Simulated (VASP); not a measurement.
# Lattice of YNiC2 across functionals and dispersion corrections

Aim: relax YNiC2 at several levels and hold each cell against experiment. The levels: LDA, PBEsol, r2SCAN, r2SCAN + rVV10, optB86b-vdW, SCAN and HSE06. The start is a computed cell from the Materials Project.

Main program and level: VASP 6.6.1; LDA, DFT+U (Ni d 4 eV), spin-polarised from a ferromagnetic start (one magnetic atom a cell); plane waves and PAW (Y_sv, Ni, C), in the first sound run; inputs show where later runs differ.

The experiments to compare with:

“Charge density wave and large non-saturating magnetoresistance in YNiC2 and LuNiC2” (2019, arxiv:1905.02919) reports for YNiC2, orthorhombic CeNiC2-type, by powder XRD, LeBail refinement (arc-melted and annealed at 900 C): lattice constant a (a, Amm2 setting) 3.5733 ± 0.0001 Å [measurement temperature not stated; if room temperature, sample is below its CDW …]; lattice constant b (b, Amm2 setting) 4.5082 ± 0.0001 Å [measurement temperature not stated; if room temperature, sample is below its CDW …]; lattice constant c (c, Amm2 setting) 6.0351 ± 0.0001 Å [measurement temperature not stated; if room temperature, sample is below its CDW …].

## Step 1: Starting point

It takes space group Amm2 (No. 38, orthorhombic). Conventional cell: a = 3.611 Å, b = 4.486 Å, c = 5.982 Å, α = 90.00°, β = 90.00°, γ = 90.00°. Y has 8 C at 2.64 to 2.67 Å and 6 Ni at 2.95 Å nearest. Nearest to Ni lie 4 C at 1.93 to 1.98 Å and 6 Y at 2.95 Å. Nearest to C lie 1 C at 1.37 Å and 2 Ni at 1.93 to 1.98 Å and 4 Y at 2.64 to 2.67 Å. Farther neighbours are not listed.

## Step 2: Magnetic order: ferromagnetic

The properties of a magnet depend on its order, so a few collinear patterns are compared first on the cell as listed, beginning with all moments parallel. LDA, the lowest rung, knows the local density alone. A Hubbard U penalises fractional filling of the localised shell, which semilocal functionals favour.

INCAR

```
SYSTEM = YNiC2
PREC = Accurate
ENCUT = 520
EDIFF = 1E-06
NELM = 100
ISMEAR = -1
SIGMA = 0.05
LREAL = .FALSE.
ALGO = Normal
GGA = CA
NBANDS = 23
ISPIN = 2
MAGMOM = 0 1 0 0
LDAU = .TRUE.
LDAUTYPE = 2
LDAUL = -1 2 -1
LDAUU = 0 4 0
LDAUJ = 0 0 0
LDAUPRINT = 1
LASPH = .TRUE.
LMAXMIX = 4
LORBIT = 11
LWAVE = .FALSE.
LCHARG = .FALSE.
KPAR = 8
ISIF = 2
```

POSCAR

```
YNiC2
1.0
    3.6105177600      0.0000000000      0.0000000000
    0.0000000000      2.2427958100      2.9912346600
    0.0000000000     -2.2427958100      2.9912346600
Y Ni C
1 1 2
Direct
    0.0000000000      0.0031364700      0.0031364700
    0.5000000000      0.6134320900      0.6134320900
    0.5000000000      0.4558403800      0.1505910600
    0.5000000000      0.1505910600      0.4558403800
```

KPOINTS

```
Automatic mesh
0
Gamma
6 6 6
0 0 0
```

The projector-augmented-wave data sets are Y_sv, Ni and C (PBE family, release 64).

Run with:

```sh
> mpirun -np 8 vasp_std
```

Log:

```text
[banner, memory and clock lines left out]
running    8 mpi-ranks, on    1 nodes
 distrk:  each k-point on    1 cores,    8 groups
 distr:  one band on    1 cores,    1 groups

 POSCAR found type information on POSCAR Y NiC
 POSCAR found :  3 types and       4 ions
|                                                                             |
|           W    W    AA    RRRRR   N    N  II  N    N   GGGG   !!!           |
|           W    W   A  A   R    R  NN   N  II  NN   N  G    G  !!!           |
|           W    W  A    A  R    R  N N  N  II  N N  N  G       !!!           |
|           W WW W  AAAAAA  RRRRR   N  N N  II  N  N N  G  GGG   !            |
|           WW  WW  A    A  R   R   N   NN  II  N   NN  G    G                |
|           W    W  A    A  R    R  N    N  II  N    N   GGGG   !!!           |
|                                                                             |
|     For optimal performance we recommend to set                             |
|       NCORE = 2 up to number-of-cores-per-socket                            |
|     NCORE specifies how many cores store one orbital (NPAR=cpu/NCORE).      |
|     This setting can greatly improve the performance of VASP for DFT.       |
|     The default, NCORE=1 might be grossly inefficient on modern             |
|     multi-core architectures or massively parallel machines. Do your        |
|     Unfortunately you need to use the default for GW and RPA                |
|     calculations (for HF NCORE is supported but not extensively tested      |
|     yet).                                                                   |
|                                                                             |

|                                                                             |
|               ----> ADVICE to this user running VASP <----                  |
|                                                                             |
|     You enforced a specific xc type in the INCAR file but a different       |
|     [... a line on the potential file left out ...]
|     I HOPE YOU KNOW WHAT YOU ARE DOING!                                     |
|                                                                             |

 LDA part: xc-table for (Slater(with rela. corr.)+CA(PZ))
 , standard interpolation
 POSCAR, INCAR and KPOINTS ok, starting setup
 FFT: planning ... GRIDC
 FFT: planning ... GRID_SOFT
 FFT: planning ... GRID
 WAVECAR not read
 entering main loop
       N       E                     dE             d eps       ncg     rms          rms(c)
DAV:   1     0.169962336758E+03    0.16996E+03   -0.14213E+04  4792   0.142E+03
DAV:   2    -0.226694761934E+02   -0.19263E+03   -0.18056E+03  5218   0.325E+02
DAV:   3    -0.375445711265E+02   -0.14875E+02   -0.14498E+02  5926   0.883E+01
DAV:   4    -0.380760482460E+02   -0.53148E+00   -0.52991E+00  6536   0.150E+01
DAV:   5    -0.380889140728E+02   -0.12866E-01   -0.12859E-01  6168   0.229E+00    0.354E+01
DAV:   6    -0.396826122363E+02   -0.15937E+01   -0.10303E+02  6738   0.118E+02    0.305E+01
DAV:   7    -0.331170845420E+02    0.65655E+01   -0.25086E+01  6004   0.919E+01    0.200E+01
DAV:   8    -0.332397936226E+02   -0.12271E+00   -0.27016E+00  6023   0.930E+00    0.137E+01
DAV:   9    -0.332201481566E+02    0.19645E-01   -0.13228E+00  6705   0.157E+01    0.371E+00
DAV:  10    -0.331672666671E+02    0.52881E-01   -0.37951E-01  6024   0.923E+00    0.112E+00
DAV:  11    -0.331671162283E+02    0.15044E-03   -0.11192E-02  6933   0.975E-01    0.729E-01
DAV:  12    -0.331672053469E+02   -0.89119E-04   -0.28044E-03  7017   0.717E-01    0.174E-01
DAV:  13    -0.331671320089E+02    0.73338E-04   -0.55113E-04  6814   0.269E-01    0.144E-01
DAV:  14    -0.331671246946E+02    0.73143E-05   -0.39467E-05  7371   0.566E-02    0.622E-02
DAV:  15    -0.331671175642E+02    0.71304E-05   -0.27553E-05  7487   0.674E-02    0.125E-02
DAV:  16    -0.331671177390E+02   -0.17481E-06   -0.46055E-06  4474   0.211E-02
   1 F= -.33167118E+02 E0= -.33161536E+02  d E =-.111631E-01  mag=     0.0000
```

Elapsed: 23 s, on 8 MPI ranks of AMD EPYC 7R43, shared host; peak memory 1.8 GiB; 2.9 min of CPU time.

Lines that name or quote the potential files are left out of all logs, and their timing lines are given in words.

From OUTCAR (step 2):

```text
ion  position               nearest neighbor table
   1  0.000  0.003  0.003-   3 2.64   4 2.64   3 2.64   4 2.64   4 2.67   3 2.67   4 2.67   3 2.67
                             2 2.95   2 2.95   2 2.95   2 2.95   2 2.95   2 2.95
   2  0.500  0.613  0.613-   4 1.93   3 1.93   3 1.98   4 1.98   1 2.95   1 2.95   1 2.95   1 2.95
                             1 2.95   1 2.95
   3  0.500  0.456  0.151-   4 1.37   2 1.93   2 1.98   1 2.64   1 2.64   1 2.67   1 2.67
   4  0.500  0.151  0.456-   3 1.37   2 1.93   2 1.98   1 2.64   1 2.64   1 2.67   1 2.67

  LATTYP: Found a base centered orthorhombic cell.
 ALAT       =     4.4855916200
 B/A-ratio  =     1.3337079759
 C/A-ratio  =     0.8049145053

 Subroutine GETGRP returns: Found  4 space group operations
 (whereof  4 operations were pure point group operations)

The static configuration has the point symmetry C_2v.

 Found     52 irreducible k-points:

   k-points           NKPTS =     52   k-points in BZ     NKDIM =     52   number of bands    NBANDS=     23

   dimension x,y,z NGX =    28 NGY =   28 NGZ =   28
   dimension x,y,z NGXF=    56 NGYF=   56 NGZF=   56

   ENCUT  =  520.0 eV  38.22 Ry    6.18 a.u.   6.71  6.95  6.95*2*pi/ulx,y,z

   NELECT =      29.0000    total number of electrons

 k-points in reciprocal lattice and weights: Automatic mesh
   0.00000000  0.00000000  0.00000000       0.005
   0.16666667  0.00000000  0.00000000       0.009
   0.33333333  0.00000000  0.00000000       0.009
   0.50000000  0.00000000  0.00000000       0.005
   0.00000000  0.16666667  0.00000000       0.019
   0.16666667  0.16666667  0.00000000       0.037
   0.33333333  0.16666667  0.00000000       0.037
   0.50000000  0.16666667  0.00000000       0.019
   0.00000000  0.33333333  0.00000000       0.019
[...]
0.33333333  0.50000000  0.50000000       0.009
   0.50000000  0.50000000  0.50000000       0.005

atom =   2  type =  2  l = 2

 onsite density matrix

spin component  1

  0.8797  0.0000  0.0000  0.0000  0.0000
  0.0000  0.7642  0.0000  0.0000  0.0000
  0.0000  0.0000  0.8914  0.0000  0.0172
  0.0000  0.0000  0.0000  0.9282  0.0000
  0.0000  0.0000  0.0172  0.0000  0.8863

spin component  2

 occupancies and eigenvectors

  o =  0.7642  v =  0.0000  1.0000  0.0000  0.0000  0.0000  0.0000  0.0000  0.0000  0.0000  0.0000      0.0000  0.0000  0.0000  0.0000  0.0000  0.0000  0.0000  0.0000  0.0000  0.0000
  o =  0.7642  v =  0.0000  0.0000  0.0000  0.0000  0.0000  0.0000  1.0000  0.0000  0.0000  0.0000      0.0000  0.0000  0.0000  0.0000  0.0000  0.0000  0.0000  0.0000  0.0000  0.0000
  o =  0.8714  v =  0.0000  0.0000 -0.6527  0.0000  0.7576  0.0000  0.0000  0.0000  0.0000  0.0000      0.0000  0.0000  0.0000  0.0000  0.0000  0.0000  0.0000  0.0000  0.0000  0.0000
  o =  0.8715  v =  0.0000  0.0000  0.0000  0.0000  0.0000  0.0000  0.0000 -0.6526  0.0000  0.7577      0.0000  0.0000  0.0000  0.0000  0.0000  0.0000  0.0000  0.0000  0.0000  0.0000
  o =  0.8797  v =  1.0000  0.0000  0.0000  0.0000  0.0000  0.0000  0.0000  0.0000  0.0000  0.0000      0.0000  0.0000  0.0000  0.0000  0.0000  0.0000  0.0000  0.0000  0.0000  0.0000
  o =  0.8797  v =  0.0000  0.0000  0.0000  0.0000  0.0000  1.0000  0.0000  0.0000  0.0000  0.0000      0.0000  0.0000  0.0000  0.0000  0.0000  0.0000  0.0000  0.0000  0.0000  0.0000
  o =  0.9062  v =  0.0000  0.0000  0.7576  0.0000  0.6527  0.0000  0.0000  0.0000  0.0000  0.0000      0.0000  0.0000  0.0000  0.0000  0.0000  0.0000  0.0000  0.0000  0.0000  0.0000
  o =  0.9063  v =  0.0000  0.0000  0.0000  0.0000  0.0000  0.0000  0.0000  0.7577  0.0000  0.6526      0.0000  0.0000  0.0000  0.0000  0.0000  0.0000  0.0000  0.0000  0.0000  0.0000
  o =  0.9282  v =  0.0000  0.0000  0.0000 -1.0000  0.0000  0.0000  0.0000  0.0000  0.0000  0.0000      0.0000  0.0000  0.0000  0.0000  0.0000  0.0000  0.0000  0.0000  0.0000  0.0000
  o =  0.9282  v =  0.0000  0.0000  0.0000  0.0000  0.0000  0.0000  0.0000  0.0000 -1.0000  0.0000      0.0000  0.0000  0.0000  0.0000  0.0000  0.0000  0.0000  0.0000  0.0000  0.0000

 average (electrostatic) potential at core
       1 -33.6650       2 -83.9531       3 -48.7189       4 -48.7189

 E-fermi :   6.4489

 spin component 1
 k-point     1 :       0.0000    0.0000    0.0000
  band No.  band energies     occupation
    ...
     10       2.6341      1.00000
     11       3.3031      1.00000
     12       3.5166      1.00000
     13       4.5246      1.00000
     14       5.0060      1.00000
     15       6.7813      0.00129
     16       6.9954      0.00002
     17       8.4008      0.00000
     18      10.0046      0.00000
     19      10.0968      0.00000
    ...

 k-point     2 :       0.1667    0.0000    0.0000
  band No.  band energies     occupation
    ...
     10       3.2050      1.00000
     11       3.2456      1.00000
     12       3.5488      1.00000
     13       4.3130      1.00000
     14       5.1336      1.00000
     15       6.6713      0.01155
     16       7.2567      0.00000
     17       7.6620      0.00000
     18       9.2416      0.00000
     19      10.7553      0.00000
    ...

 k-point     3 :       0.3333    0.0000    0.0000
  band No.  band energies     occupation
    ...
     11       3.1891      1.00000
     12       3.9879      1.00000
     13       4.0659      1.00000
     14       5.3976      1.00000
     15       6.1363      0.99808
     16       6.7014      0.00636
     17       8.0664      0.00000
     18       9.4875      0.00000
     19      11.2454      0.00000
     20      12.3427      0.00000
    ...

 k-point     4 :       0.5000    0.0000    0.0000
  band No.  band energies     occupation
    ...
     11       3.1307      1.00000
     12       4.0488      1.00000
     13       4.2092      1.00000
     14       5.5358      1.00000
     15       5.6888      1.00000
     16       6.5350      0.15155
     17       8.3078      0.00000
     18      10.1751      0.00000
     19      10.9071      0.00000
     20      12.6277      0.00000
    ...

 k-point     5 :       0.0000    0.1667    0.0000
  band No.  band energies     occupation
    ...
     10       2.7765      1.00000
     11       3.3398      1.00000
     12       3.6407      1.00000
     13       3.8446      1.00000
     14       4.8319      1.00000
     15       6.7234      0.00411
     16       7.6747      0.00000
     17       8.3048      0.00000
     18       9.9283      0.00000
     19      10.0161      0.00000
    ...

 k-point     6 :       0.1667    0.1667    0.0000
  band No.  band energies     occupation
    ...
     10       3.0647      1.00000
     11       3.3022      1.00000
     12       3.6484      1.00000
     13       3.7865      1.00000
     14       4.9561      1.00000
     15       6.7102      0.00534
     16       7.5781      0.00000
     17       7.9224      0.00000
     18       9.7437      0.00000
     19      10.5573      0.00000
    ...

  Total       -2.6938996     -3.1743234     -3.5754189      0.0000000      0.0000000      0.0000000
  in kB      -89.0947839   -104.9837415   -118.2490907      0.0000000      0.0000000      0.0000000
  external PRESSURE =    -104.1092053 kB  Pullay stress =       0.0000000 kB

  energy-cutoff  :      520.00
  volume of cell :       48.44
      direct lattice vectors                 reciprocal lattice vectors
     3.610517760  0.000000000  0.000000000     0.276968586  0.000000000  0.000000000
     0.000000000  2.242795810  2.991234660     0.000000000  0.222936033  0.167155057
     0.000000000 -2.242795810  2.991234660     0.000000000 -0.222936033  0.167155057

 POSITION                                       TOTAL-FORCE (eV/Angst)
 -----------------------------------------------------------------------------------
      0.00000      0.00000      0.01876         0.000000      0.000000     -0.004010
      1.80526      0.00000      3.66984         0.000000      0.000000     -0.146543
      1.80526      0.68461      1.81398         0.000000     -0.121816      0.075277
      1.80526     -0.68461      1.81398         0.000000      0.121816      0.075277
 -----------------------------------------------------------------------------------
    total drift:                                0.000000      0.000000     -0.000341

  FREE ENERGIE OF THE ION-ELECTRON SYSTEM (eV)
  ---------------------------------------------------
  free  energy   TOTEN  =       -33.1671177390 eV

  energy  without entropy=      -33.1559546872  energy(sigma->0) =      -33.16153621

 total charge
# of ion       s       p       d       f       tot
--------------------------------------------------
    1        2.172   6.413   1.041   0.068   9.694
    2        0.519   0.707   8.661   0.000   9.886
    3        0.853   1.588   0.000   0.000   2.442
    4        0.853   1.588   0.000   0.000   2.442
--------------------------------------------------
tot          4.398  10.296   9.702   0.068  24.464

 magnetization (x)
# of ion       s       p       d       f       tot
--------------------------------------------------
    1       -0.000   0.000   0.000   0.000   0.000
    2       -0.000  -0.000  -0.000   0.000  -0.000
    3        0.000   0.000   0.000   0.000   0.000
    4        0.000   0.000   0.000   0.000   0.000
--------------------------------------------------
tot         -0.000   0.000  -0.000   0.000  -0.000

[... 6 further parts left out ...]
```

The k-mesh is coarse for a metal. A U on the itinerant d states of such a compound is hard to justify; it moves the bands at the Fermi level. The PAW data sets were made with PBE, though LDA sets exist; this is a small mismatch. At this level the cell is under a tension of 10.4 GPa, so at these settings it is away from equilibrium.

This step gave:

```
SCF cycles              : 16
electrons               : 29
bands                   : 23
irreducible k-points    : 52
symmetry operations     : 4
free energy (TOTEN)     : -33.17 eV
energy at zero smearing : -33.16 eV
Fermi energy            : 6.449 eV
pressure                : -10.41 GPa
metallic                : yes
```

The spin moment in the PAW sphere vanishes on all atoms.

Force by atom:

| atom | x (eV/Å) | y (eV/Å) | z (eV/Å) | size |
| --- | --- | --- | --- | --- |
| Y1 | 0.000 | 0.000 | -0.004 | 0.004 |
| Ni2 | 0.000 | 0.000 | -0.147 | 0.147 |
| C3 | 0.000 | -0.122 | 0.075 | 0.143 |
| C4 | 0.000 | 0.122 | 0.075 | 0.143 |

The moments fall under 0.1 μB, and the mesh shows no gap.

[end of part 1 of 8]

[Lines on the potential files, build, host, timing and source positions are cut from VASP's logs without a mark.]

[Logs are printed without paths, hosts, clocks, repeated set-up lines and the standing remarks that a program may print on its own settings, such as how far it seeks lower states.]

[Hosts, paths, dates, database ids (printed as entryN), source tags and the programs' standing remarks are cut or masked in the printed files.]

[A measured line is paired with the nearest computed mode of its activity, which favours agreement.]

[In band tables of VASP the shares of atoms and orbitals are scaled to a sum of 1 inside the atoms' spheres.]
